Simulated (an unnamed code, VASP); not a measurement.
**P: VASP beside the unnamed code**

One calculation is typed for both programs; each brings its own data sets. How far apart do they land? The cell is taken from a series of runs on this material, whose earlier steps may have relaxed, scaled, displaced or heated it; both programs get it as it stands.

Method: plane waves, with VASP 6.6.1 beside it; PBE, in the unnamed code.

**1. Set-up**

It takes space group Cmce (No. 64, orthorhombic). Conventional cell: a = 3.309 Å, b = 11.297 Å, c = 4.565 Å, α = 90.00°, β = 90.00°, γ = 90.00°. P has 3 P at 2.23 to 2.27 Å nearest.

**2. The unnamed code: relaxation of cell and atoms, PBE**

The unnamed code runs on its PAW soft_1 files.

The relaxed volume is the usual yardstick between codes: in a stiff, nearly cubic crystal its relative difference is about their pressure difference at one cell divided by the bulk modulus.

input.yaml

```yaml
crystal:
  lattice:
    - [1.6545551362, -5.6486696683, 0.0]
    - [1.6545551362, 5.6486696683, 0.0]
    - [0.0, 0.0, 4.5648720201]
  atoms:
    - { symbol: P, position: [0.9060499682, 0.0939500318, 0.0865525473] }
    - { symbol: P, position: [0.5939500318, 0.4060499682, 0.5865525473] }
    - { symbol: P, position: [0.0939500318, 0.9060499682, 0.9134474527] }
    - { symbol: P, position: [0.4060499682, 0.5939500318, 0.4134474527] }
kpoints:
  mp_grid: { grid: [14, 14, 10] }
hamiltonian:
  xc: pbe
  pseudopotentials: { kind: paw, paw: { folder: soft_1 } }
scf:
  occupations: { method: gaussian, width: 0.01 }
output:
  forces: true
  stress: true
  eigenvalues: true
relax:
  adjacent_minimum: "off"
  f_tol: 0.005
  max_steps: 80
  cell: { stress_tol: 0.05 }
```

The run is started by

```bash
$ dft run input.yaml --threads 4 --pin off --max-ram 8192MiB --backend cpu --events-out ev --progress --plain --runs-dir out
```

Numbers of over 12 decimals in the logs are rounded to 6 here.

Log:

```text
Engine: dft, x86_64-unknown-linux-gnu
Pseudopotentials: kind: paw
Pseudopotential: P, paw, valence charge 5, recommended cutoff 420 eV (normal), soft_1/P.paw
Functional definition: PBE
  parameter kappa = 0.804
  parameter beta = 0.066725
  exchange = pbe_x(kappa = kappa, mu = beta*pi^2/3)
  correlation = pbe_c(beta = beta)
Crystal: 4 atoms, lattice volume = 85.327 Å³
Basis set: ecut = 420 eV, 1709 PW (Γ), exchange–correlation on 80×80×64 points (8 copies of the dense FFT grid, shifted against one another)
Bands: 14, of which v1, the nominal top of the filled ones, is band 10 counted from 1 (9 counted from 0)
Symmetry: 8 space group operations
Space group: Cmce (ITA 64), of the structure as read, at distance tolerance 4.4e-5 Å
k-points: 342 of 1960
Non-local potential: P, projectors of the file, l = 0: 2, l = 1: 2, l = 2: 1
PAW form: soft (Blöchl's): semilocal exchange-correlation on the pseudo side does not see the compensation charge
PAW one-centre angular grid: P, 110 points (default); XC on 64 Gauss nodes
Initial density: superposition of atomic densities (chi_scale 0.1, normalization cell)
Initial wavefunctions: pseudopotential atomic-orbital guess
Functional: x = pbe(κ = 0.804, μ = 0.219515), c = pbe(β = 0.066725)
SCF iter   1: F=—  HF=-3022.860432 eV  |F-HF|=—  |Δ(HF+E_count)|=         —  Δρ=3.71e-2  dr2=8.03e-1  ethr=3.10e-3  ⟨swp⟩=8.4  Hψ=39164  notcnv=0
preconditioner: auto → none  [insulator: Δε(μ)=0.247 eV  Ē_g=8.854 eV  σ=0.010 eV  W_gap=1.00  n_scr=12 (ndim 8)  ℏωp=18.0 eV  f_vac=0.000  D(μ)=0.00/eV (n_scr^D=0)  ε∞_Penn≈5.1]
SCF iter   2: F=—  HF=-3022.721008 eV  |F-HF|=—  |Δ(HF+E_count)|=   1.39e-1  Δρ=1.74e-2  dr2=1.60e-1  ethr=3.10e-3  ⟨swp⟩=1.1  Hψ=7564  notcnv=0
SCF iter   3: F=—  HF=-3022.695417 eV  |F-HF|=—  |Δ(HF+E_count)|=   2.56e-2  Δρ=1.31e-3  dr2=3.09e-3  ethr=7.98e-4  ⟨swp⟩=2.9  Hψ=8293  notcnv=0
SCF iter   4: F=—  HF=-3022.695217 eV  |F-HF|=—  |Δ(HF+E_count)|=   2.00e-4  Δρ=6.55e-4  dr2=1.41e-3  ethr=1.54e-5  ⟨swp⟩=4.0  Hψ=12807  notcnv=0
SCF iter   5: F=—  HF=-3022.694896 eV  |F-HF|=—  |Δ(HF+E_count)|=   3.21e-4  Δρ=2.68e-4  dr2=2.15e-4  ethr=7.05e-6  ⟨swp⟩=2.5  Hψ=7320  notcnv=0
SCF iter   6: F=—  HF=-3022.694846 eV  |F-HF|=—  |Δ(HF+E_count)|=   5.05e-5  Δρ=6.16e-5  dr2=1.16e-5  ethr=1.08e-6  ⟨swp⟩=2.1  Hψ=7083  notcnv=0
SCF iter   7: F=—  HF=-3022.694844 eV  |F-HF|=—  |Δ(HF+E_count)|=   2.12e-6  Δρ=9.13e-6  dr2=2.25e-7  ethr=5.80e-8  ⟨swp⟩=2.3  Hψ=7628  notcnv=0
SCF iter   8: F=-3022.694844 eV  HF=-3022.694844 eV  |F-HF|=7.02e-10  |Δ(HF+E_count)|=   5.82e-9  Δρ=1.40e-6  dr2=1.99e-9  ethr=5.00e-10  ⟨swp⟩=7.9  Hψ=28010  notcnv=0
SCF 1 converged in 8 iterations: F = -3022.694844 eV  dr2 = 1.99e-9
  greatest PAW one-centre occupation: 0.807 electrons in one spin orbital (limit 2), on the P atom at site 3 (counted from 0), in its partial waves of l = 0
relax step   1: F+E_penalty+E_count = -3022.69484369 eV  Δ(F+E_penalty+E_count) = +0.000e0 eV  max|allowed force component| = 2.197e-3 eV/Å  Δτ_max = 0.0000 Å  P = +0.006 GPa  Ω = 85.327 Å³  (8 SCF iters, dr2 threshold 1.00e-7 eV, accepted)
Initial density: handed on by an earlier stage of this run
Initial wavefunctions: pseudopotential atomic-orbital guess (no wavefunctions were taken with the density)
iter 1 solved again at ethr=1.21e-6 eV; its pass at ethr=3.10e-3 eV (dr2=2.41e-4 eV) is discarded
SCF iter   1: F=—  HF=-3022.694844 eV  |F-HF|=—  |Δ(HF+E_count)|=         —  Δρ=2.68e-6  dr2=4.83e-9  ethr=1.21e-6  ⟨swp⟩=3.7  Hψ=55785  notcnv=0
eigensolver tolerance schedule: the retry pair's looser diagonalisation over-reported the residual by 49952.25 of it (diagonalisation noise at an unbounded share of the residual, at the tolerance the schedule requests for it); recorded, not acted on — ethr = c·dr2/N_el stays at c = 1.0e-1
preconditioner: auto → none  [insulator: Δε(μ)=0.130 eV  Ē_g=8.791 eV  σ=0.010 eV  W_gap=1.00  n_scr=12 (ndim 8)  ℏωp=18.0 eV  f_vac=0.000  D(μ)=0.00/eV (n_scr^D=0)  ε∞_Penn≈5.2]
SCF iter   2: F=—  HF=-3022.694844 eV  |F-HF|=—  |Δ(HF+E_count)|=   4.16e-8  Δρ=1.79e-6  dr2=7.54e-9  ethr=2.41e-11  ⟨swp⟩=5.0  Hψ=15186  notcnv=0
SCF iter   3: F=—  HF=-3022.694844 eV  |F-HF|=—  |Δ(HF+E_count)|=   1.90e-9  Δρ=9.73e-7  dr2=8.93e-10  ethr=2.41e-11  ⟨swp⟩=2.0  Hψ=7073  notcnv=0
SCF iter   4: F=—  HF=-3022.694844 eV  |F-HF|=—  |Δ(HF+E_count)|=  1.43e-10  Δρ=2.69e-7  dr2=7.97e-11  ethr=4.46e-12  ⟨swp⟩=2.7  Hψ=7499  notcnv=0
iter 5 did not close the SCF: its close was put off for the readings that it lacked (scf_convergence_deferred on its scf_iter line)
SCF iter   5: F=-3022.694844 eV  HF=-3022.694844 eV  |F-HF|=2.73e-12  |Δ(HF+E_count)|=  9.09e-12  Δρ=5.75e-8  dr2=3.41e-12  ethr=1.00e-12  ⟨swp⟩=2.5  Hψ=7168  notcnv=0
SCF iter   6: F=-3022.694844 eV  HF=-3022.694844 eV  |F-HF|=2.27e-12  |Δ(HF+E_count)|=  4.55e-13  Δρ=1.06e-8  dr2=6.89e-14  ethr=1.00e-12  ⟨swp⟩=4.6  Hψ=22462  notcnv=0
SCF 2 converged in 6 iterations: F = -3022.694844 eV  dr2 = 6.89e-14
relax step   2: F+E_penalty+E_count = -3022.69484369 eV  Δ(F+E_penalty+E_count) = -4.570e-10 eV  max|allowed force component| = 2.199e-3 eV/Å  Δτ_max = 0.0000 Å  P = +0.006 GPa  Ω = 85.327 Å³  stress off target by 8.73e-3 GPa  SCF on the basis re-selected at this cell (its energy is not comparable with the rows above)  (6 SCF iters)
basis re-selected at this cell: Δ(F+E_penalty+E_count) = -4.570e-10 eV, ΔP = +0.000 GPa vs the last step (what re-selecting the basis moved, of the pressure what is left beyond the Pulay correction that the steps carried, after the strain that the cell walked since its last selection, with what the two solves' SCF thresholds leave and, on support functions, any second-order correction that the steps lacked; it is no  [...]
SCF converged after 6 iterations
Free energy (F): -3022.694844 eV
Harris-Foulkes:  -3022.694844 eV  (|F-HF|=2.27e-12)
Internal energy: -3022.694844 eV  (E = F + TS)
E sigma→0 (E₀):  -3022.694844 eV
Fermi energy:    6.306226 eV
--- Per-component energies (eV) ---
  E_band       = -7.559135
  E_kinetic    = 271.740166
  E_local      = -356.065662  (includes V_loc(G=0)·N_el)
  E_nonlocal   = 130.077608
  E_hartree    = 109.514850
  E_xc         = -289.752410
  E_vxc        = -241.596493  (∫ρ·V_xc dr)
  E_paw        = -2232.559605  (= ΣΔE_a)
  E_vpaw       = -30.744455  (= ΣTr[D̂ρ^β])
  E_aug_tail   = -0.000001  (compensation charges beyond the density's cutoff)
  E_ewald      = -655.649789
  E_smearing   = -0.000000  (= −TS)
  E_closure    = -0.000000  (closes the sum)
  Σ components = -3022.694844   (vs F -3022.694844, Δ=0.00e0)
--- Forces (eV/Å), atoms counted from 1 ---
  atom   1  P      0.00000000    -0.00034224    -0.00219880
  atom   2  P      0.00000000     0.00034224    -0.00219880
  atom   3  P      0.00000000     0.00034224     0.00219880
  atom   4  P      0.00000000    -0.00034224     0.00219880
  max |Σ_I F_I| component: 0.00e0 eV/Å
--- Stress (GPa, compression-positive) ---
        0.008726       0.000000       0.000000
        0.000000       0.003004       0.000000
        0.000000       0.000000       0.005246
  P = ⅓ Tr σ = 0.0057 GPa (0.057 kbar)
--- Band table (eV; the first three rows and the last of 342) ---
  k-point 0: bands = [... 6 lower, 2.4432, 3.6298, 3.9421, 5.2566, 6.9698, 7.4510, 8.3208, 9.1347]
  k-point 1: bands = [... 6 lower, 2.4809, 3.9149, 3.9506, 4.8683, 7.3151, 7.5681, 8.2315, 9.0772]
  k-point 2: bands = [... 6 lower, 2.5913, 3.8298, 4.1505, 4.6224, 7.5814, 7.9747, 8.2277, 8.9634]
  k-point 341: bands = [... 6 lower, 3.4632, 3.4632, 4.4539, 4.4539, 7.7822, 7.7822, 8.8056, 8.8056]
--- Relaxed structure (1 steps of the walk, 1 accepted, 1 SCFs on fresh bases) ---
  F+E_penalty+E_count = -3022.69484369 eV   max|allowed force component| = 2.199e-3 eV/Å   (the final SCF, on the basis selected at the relaxed cell)
  cell:  # Å, volume = 85.3269 Å³
    - [1.6545551362, -5.6486696683, 0.0]
    - [1.6545551362, 5.6486696683, 0.0]
    - [0.0, 0.0, 4.5648720201]
  atoms:
    - { symbol: P, position: [0.9060499682, 0.093950, 0.0865525473] }
    - { symbol: P, position: [0.5939500318, 0.4060499682, 0.586553] }
    - { symbol: P, position: [0.093950, 0.9060499682, 0.913447] }
    - { symbol: P, position: [0.4060499682, 0.5939500318, 0.4134474527] }
```

Run time: 38 s. Hardware: 4 threads of Intel Xeon at 2.50GHz (Skylake/Cascade Lake), shared host; peak memory 0.69 GiB.

**3. VASP: relaxation of cell and atoms, PBE**

The same cell, functional, mesh and smearing now go to VASP, with its own data sets.

Lines of VASP's logs that name or quote its potential files are left out.

INCAR

```
SYSTEM = P
PREC = Accurate
ENCUT = 500
EDIFF = 1E-07
NELM = 120
ISMEAR = 0
SIGMA = 0.01
LREAL = .FALSE.
ALGO = Normal
GGA = PE
NBANDS = 16
LORBIT = 11
LWAVE = .FALSE.
LCHARG = .FALSE.
ISIF = 3
IBRION = 2
NSW = 80
EDIFFG = -0.005
LASPH = .TRUE.
GGA_COMPAT = .FALSE.
NELMIN = 4
EFERMI = MIDGAP
```

POSCAR

```
P
1.0
    1.6545550000     -5.6486700000      0.0000000000
    1.6545550000      5.6486700000      0.0000000000
    0.0000000000      0.0000000000      4.5648720000
P
4
Direct
    0.9060499197      0.0939499918      0.0865524816
    0.5939499918      0.4060499197      0.5865524816
    0.0939499918      0.9060499197      0.9134475184
    0.4060499197      0.5939499918      0.4134475184
```

KPOINTS

```
Automatic mesh
0
Gamma
14 14 10
0 0 0
```

Potentials, in the order of the species: P (PBE family, release 64).

The run is started by

```bash
$ mpirun -np 1 vasp_std
```

Log:

```text
[banner, memory and clock lines left out]
running    1 mpi-ranks, on    1 nodes
 distrk:  each k-point on    1 cores,    1 groups
 distr:  one band on    1 cores,    1 groups

 POSCAR found type information on POSCAR P
 POSCAR found :  1 types and       4 ions
 LDA part: xc-table for (Slater+PW92), standard interpolation
 POSCAR, INCAR and KPOINTS ok, starting setup
 FFT: planning ... GRIDC
 FFT: planning ... GRID_SOFT
 FFT: planning ... GRID
 WAVECAR not read
 entering main loop
       N       E                     dE             d eps       ncg     rms          rms(c)
DAV:   1     0.613166037081E+02    0.61317E+02   -0.80335E+03 10944   0.101E+03
DAV:   2    -0.179129306312E+02   -0.79230E+02   -0.76247E+02 14712   0.158E+02
DAV:   3    -0.216219800624E+02   -0.37090E+01   -0.36941E+01 15160   0.374E+01
DAV:   4    -0.216647653691E+02   -0.42785E-01   -0.42771E-01 14008   0.474E+00
DAV:   5    -0.216658002354E+02   -0.10349E-02   -0.10348E-02 15272   0.684E-01    0.998E+00
DAV:   6    -0.215547058806E+02    0.11109E+00   -0.65309E-02 13160   0.140E+00    0.592E+00
DAV:   7    -0.215086637608E+02    0.46042E-01   -0.11535E-01 13784   0.191E+00    0.269E-01
DAV:   8    -0.215089445849E+02   -0.28082E-03   -0.10327E-02 12824   0.627E-01    0.140E-01
DAV:   9    -0.215090572679E+02   -0.11268E-03   -0.40597E-04 15456   0.132E-01    0.788E-02
DAV:  10    -0.215091043141E+02   -0.47046E-04   -0.65738E-05 13584   0.469E-02    0.316E-02
DAV:  11    -0.215091181932E+02   -0.13879E-04   -0.18193E-05 13528   0.309E-02    0.974E-03
DAV:  12    -0.215091190041E+02   -0.81091E-06   -0.96021E-07 14440   0.626E-03    0.313E-03
DAV:  13    -0.215091188434E+02    0.16071E-06   -0.11521E-07  9968   0.212E-03    0.947E-04
DAV:  14    -0.215091188548E+02   -0.11376E-07   -0.79423E-09  6992   0.690E-04
   1 F= -.21509119E+02 E0= -.21509119E+02  d E =-.215091E+02
[...]
2 F= -.21509319E+02 E0= -.21509319E+02  d E =-.200611E-03
[...]
3 F= -.21509566E+02 E0= -.21509566E+02  d E =-.447139E-03
[...]
4 F= -.21509566E+02 E0= -.21509566E+02  d E =-.447085E-03
 curvature:  -0.28 expect dE=-0.345E-05 dE for cont linesearch -0.281E-07
 ZBRENT: accuracy reached
 trial: gam=-0.00014 g(F)=  0.598E-05 g(S)=  0.612E-05 ort = 0.123E-04 (trialstep = 0.913E+00)
 search vector abs. value=  0.121E-04
 bond charge predicted
       N       E                     dE             d eps       ncg     rms          rms(c)
DAV:   1    -0.215095727192E+02   -0.67293E-05   -0.41547E-04 11936   0.115E-01    0.204E-02
DAV:   2    -0.215095718599E+02    0.85932E-06   -0.34585E-05 15400   0.352E-02    0.686E-03
DAV:   3    -0.215095701204E+02    0.17395E-05   -0.21420E-06 14576   0.929E-03    0.328E-03
DAV:   4    -0.215095696360E+02    0.48440E-06   -0.12092E-06 15296   0.633E-03    0.753E-04
DAV:   5    -0.215095696159E+02    0.20038E-07   -0.14390E-07  7256   0.245E-03
   5 F= -.21509570E+02 E0= -.21509570E+02  d E =-.367655E-05
 trial-energy change:   -0.000004  1 .order   -0.000004   -0.000011    0.000004
 step:   0.6908(harm=  0.6908)  dis= 0.00018  next Energy=   -21.509570 (dE=-0.418E-05)
 reached required accuracy - stopping structural energy minimisation
```

OUTCAR, selected parts (step 3):

```text
ion  position               nearest neighbor table
   1  0.906  0.094  0.087-   4 2.23   4 2.23   3 2.27
   2  0.594  0.406  0.587-   3 2.23   3 2.23   4 2.27
   3  0.094  0.906  0.913-   2 2.23   2 2.23   1 2.27
   4  0.406  0.594  0.413-   1 2.23   1 2.23   2 2.27

  LATTYP: Found a base centered orthorhombic cell.
 ALAT       =     3.3091100000
 B/A-ratio  =     3.4140116225
 C/A-ratio  =     1.3794863271

 Subroutine GETGRP returns: Found  8 space group operations
 (whereof  4 operations were pure point group operations)

The static configuration has the point symmetry C_2h.
 The point group associated with its full space group is D_2h.

 Found    342 irreducible k-points:

   k-points           NKPTS =    342   k-points in BZ     NKDIM =    342   number of bands    NBANDS=     16

   dimension x,y,z NGX =    48 NGY =   48 NGZ =   36
   dimension x,y,z NGXF=    96 NGYF=   96 NGZF=   72

   ENCUT  =  500.0 eV  36.75 Ry    6.06 a.u.  10.73 10.73  8.32*2*pi/ulx,y,z

   NELECT =      20.0000    total number of electrons

 k-points in reciprocal lattice and weights: Automatic mesh
   0.00000000  0.00000000  0.00000000       0.001
   0.07142857 -0.00000000  0.00000000       0.002
   0.14285714  0.00000000  0.00000000       0.002
   0.21428571 -0.00000000  0.00000000       0.002
   0.28571429  0.00000000  0.00000000       0.002
   0.35714286  0.00000000  0.00000000       0.002
   0.42857143 -0.00000000  0.00000000       0.002
   0.50000000 -0.00000000  0.00000000       0.001
   0.07142857  0.07142857  0.00000000       0.001
[...]
-0.42857143  0.42857143  0.50000000       0.001
   0.50000000  0.50000000  0.50000000       0.001

 average (electrostatic) potential at core
       1 -84.1147       2 -84.1147       3 -84.1147       4 -84.1147

 E-fermi :   5.4212

 k-point     1 :       0.0000    0.0000    0.0000
  band No.  band energies     occupation
    ...
      6       0.5892      2.00000
      7       1.5469      2.00000
      8       2.7382      2.00000
      9       3.0561      2.00000
     10       4.3594      2.00000
     11       6.0970      0.00000
     12       6.5745      0.00000
     13       7.4628      0.00000
     14       8.2615      0.00000
     15      10.7916      0.00000
    ...

 k-point     2 :       0.0714   -0.0000    0.0000
  band No.  band energies     occupation
    ...
      6       0.6374      2.00000
      7       1.1863      2.00000
      8       2.7147      2.00000
      9       2.7706      2.00000
     10       4.3935      2.00000
     11       6.1584      0.00000
     12       7.0869      0.00000
     13       7.9286      0.00000
     14       7.9755      0.00000
     15      10.4181      0.00000
    ...

 k-point     3 :       0.1429    0.0000    0.0000
  band No.  band energies     occupation
    ...
      6       0.4643      2.00000
      7       0.7788      2.00000
      8       2.1615      2.00000
      9       2.8546      2.00000
     10       4.4243      2.00000
     11       6.3291      0.00000
     12       7.2100      0.00000
     13       8.3340      0.00000
     14       8.9530      0.00000
     15       9.6088      0.00000
    ...

  Total       -0.0033830      0.0100761     -0.0029881      0.0000000      0.0000000      0.0000000
  in kB       -0.0637347      0.1898295     -0.0562944      0.0000000      0.0000000      0.0000000
  external PRESSURE =       0.0232668 kB  Pullay stress =       0.0000000 kB

  energy-cutoff  :      500.00
  volume of cell :       85.04
      direct lattice vectors                 reciprocal lattice vectors
     1.653044214 -5.641383860 -0.000000000     0.302472248 -0.088630735  0.000000000
     1.653044214  5.641383860  0.000000000     0.302472248  0.088630735  0.000000000
     0.000000000  0.000000000  4.559747417     0.000000000 -0.000000000  0.219310393

 POSITION                                       TOTAL-FORCE (eV/Angst)
 -----------------------------------------------------------------------------------
      1.65304     -4.58267      0.39552         0.000000      0.000260      0.003273
      1.65304     -1.05871      2.67539         0.000000     -0.000260      0.003273
      1.65304      4.58267      4.16423        -0.000000     -0.000260     -0.003273
      1.65304      1.05871      1.88435         0.000000      0.000260     -0.003273
 -----------------------------------------------------------------------------------
    total drift:                                0.000062      0.000024     -0.000000

  FREE ENERGIE OF THE ION-ELECTRON SYSTEM (eV)
  ---------------------------------------------------
  free  energy   TOTEN  =       -21.5095696159 eV

  energy  without entropy=      -21.5095696159  energy(sigma->0) =      -21.50956962

 reached required accuracy - stopping structural energy minimisation

 total charge
# of ion       s       p       d       tot
------------------------------------------
    1        1.081   1.376   0.000   2.457
    2        1.081   1.376   0.000   2.457
    3        1.081   1.376   0.000   2.457
    4        1.081   1.376   0.000   2.457
--------------------------------------------------
tot          4.326   5.504   0.000   9.830

[... 3 further parts left out ...]
```

The run keeps the 8 symmetry operations of its start, so it cannot find a distortion of lower symmetry.

**4. Side by side**

Known differences besides the potentials themselves: the cutoff is 420 eV in the unnamed code and 500 eV in VASP; the unnamed code adds a Pulay correction to the stress that steers its cell, VASP none. Total energies have different zeros and are not compared.

Compared:

```tsv
quantity	unnamed code	VASP	difference
volume (Å³)	85.33	85.04	+0.33 %
edge a after relaxation, in the typed setting (Å)	5.886	5.879	+0.13 %
edge c after relaxation, in the typed setting (Å)	4.565	4.560	+0.11 %
```

**5. Results**

```json
{
  "difference in volume (relaxation of cell and atoms, PBE)": "0.33 %"
}
```

In words: The difference in volume is 0.33 % (relaxation of cell and atoms, PBE), within the 1.2 % picked in this series as the mark of a large difference, as far as the stopping tolerances let one tell. Such differences can come from data sets, numerical settings and the points named under the comparisons, not from the functional's error against experiment.

[Lines on the potential files, build, host, timing and source positions are cut from VASP's logs without a mark.]

[Logs are printed without paths, hosts, clocks, repeated set-up lines and the standing remarks that a program may print on its own settings, such as how far it seeks lower states.]

[Hosts, paths, dates, database ids (printed as entryN), source tags and the programs' standing remarks are cut or masked in the printed files.]

[VASP runs that did not converge can be left out without a line of their own.]
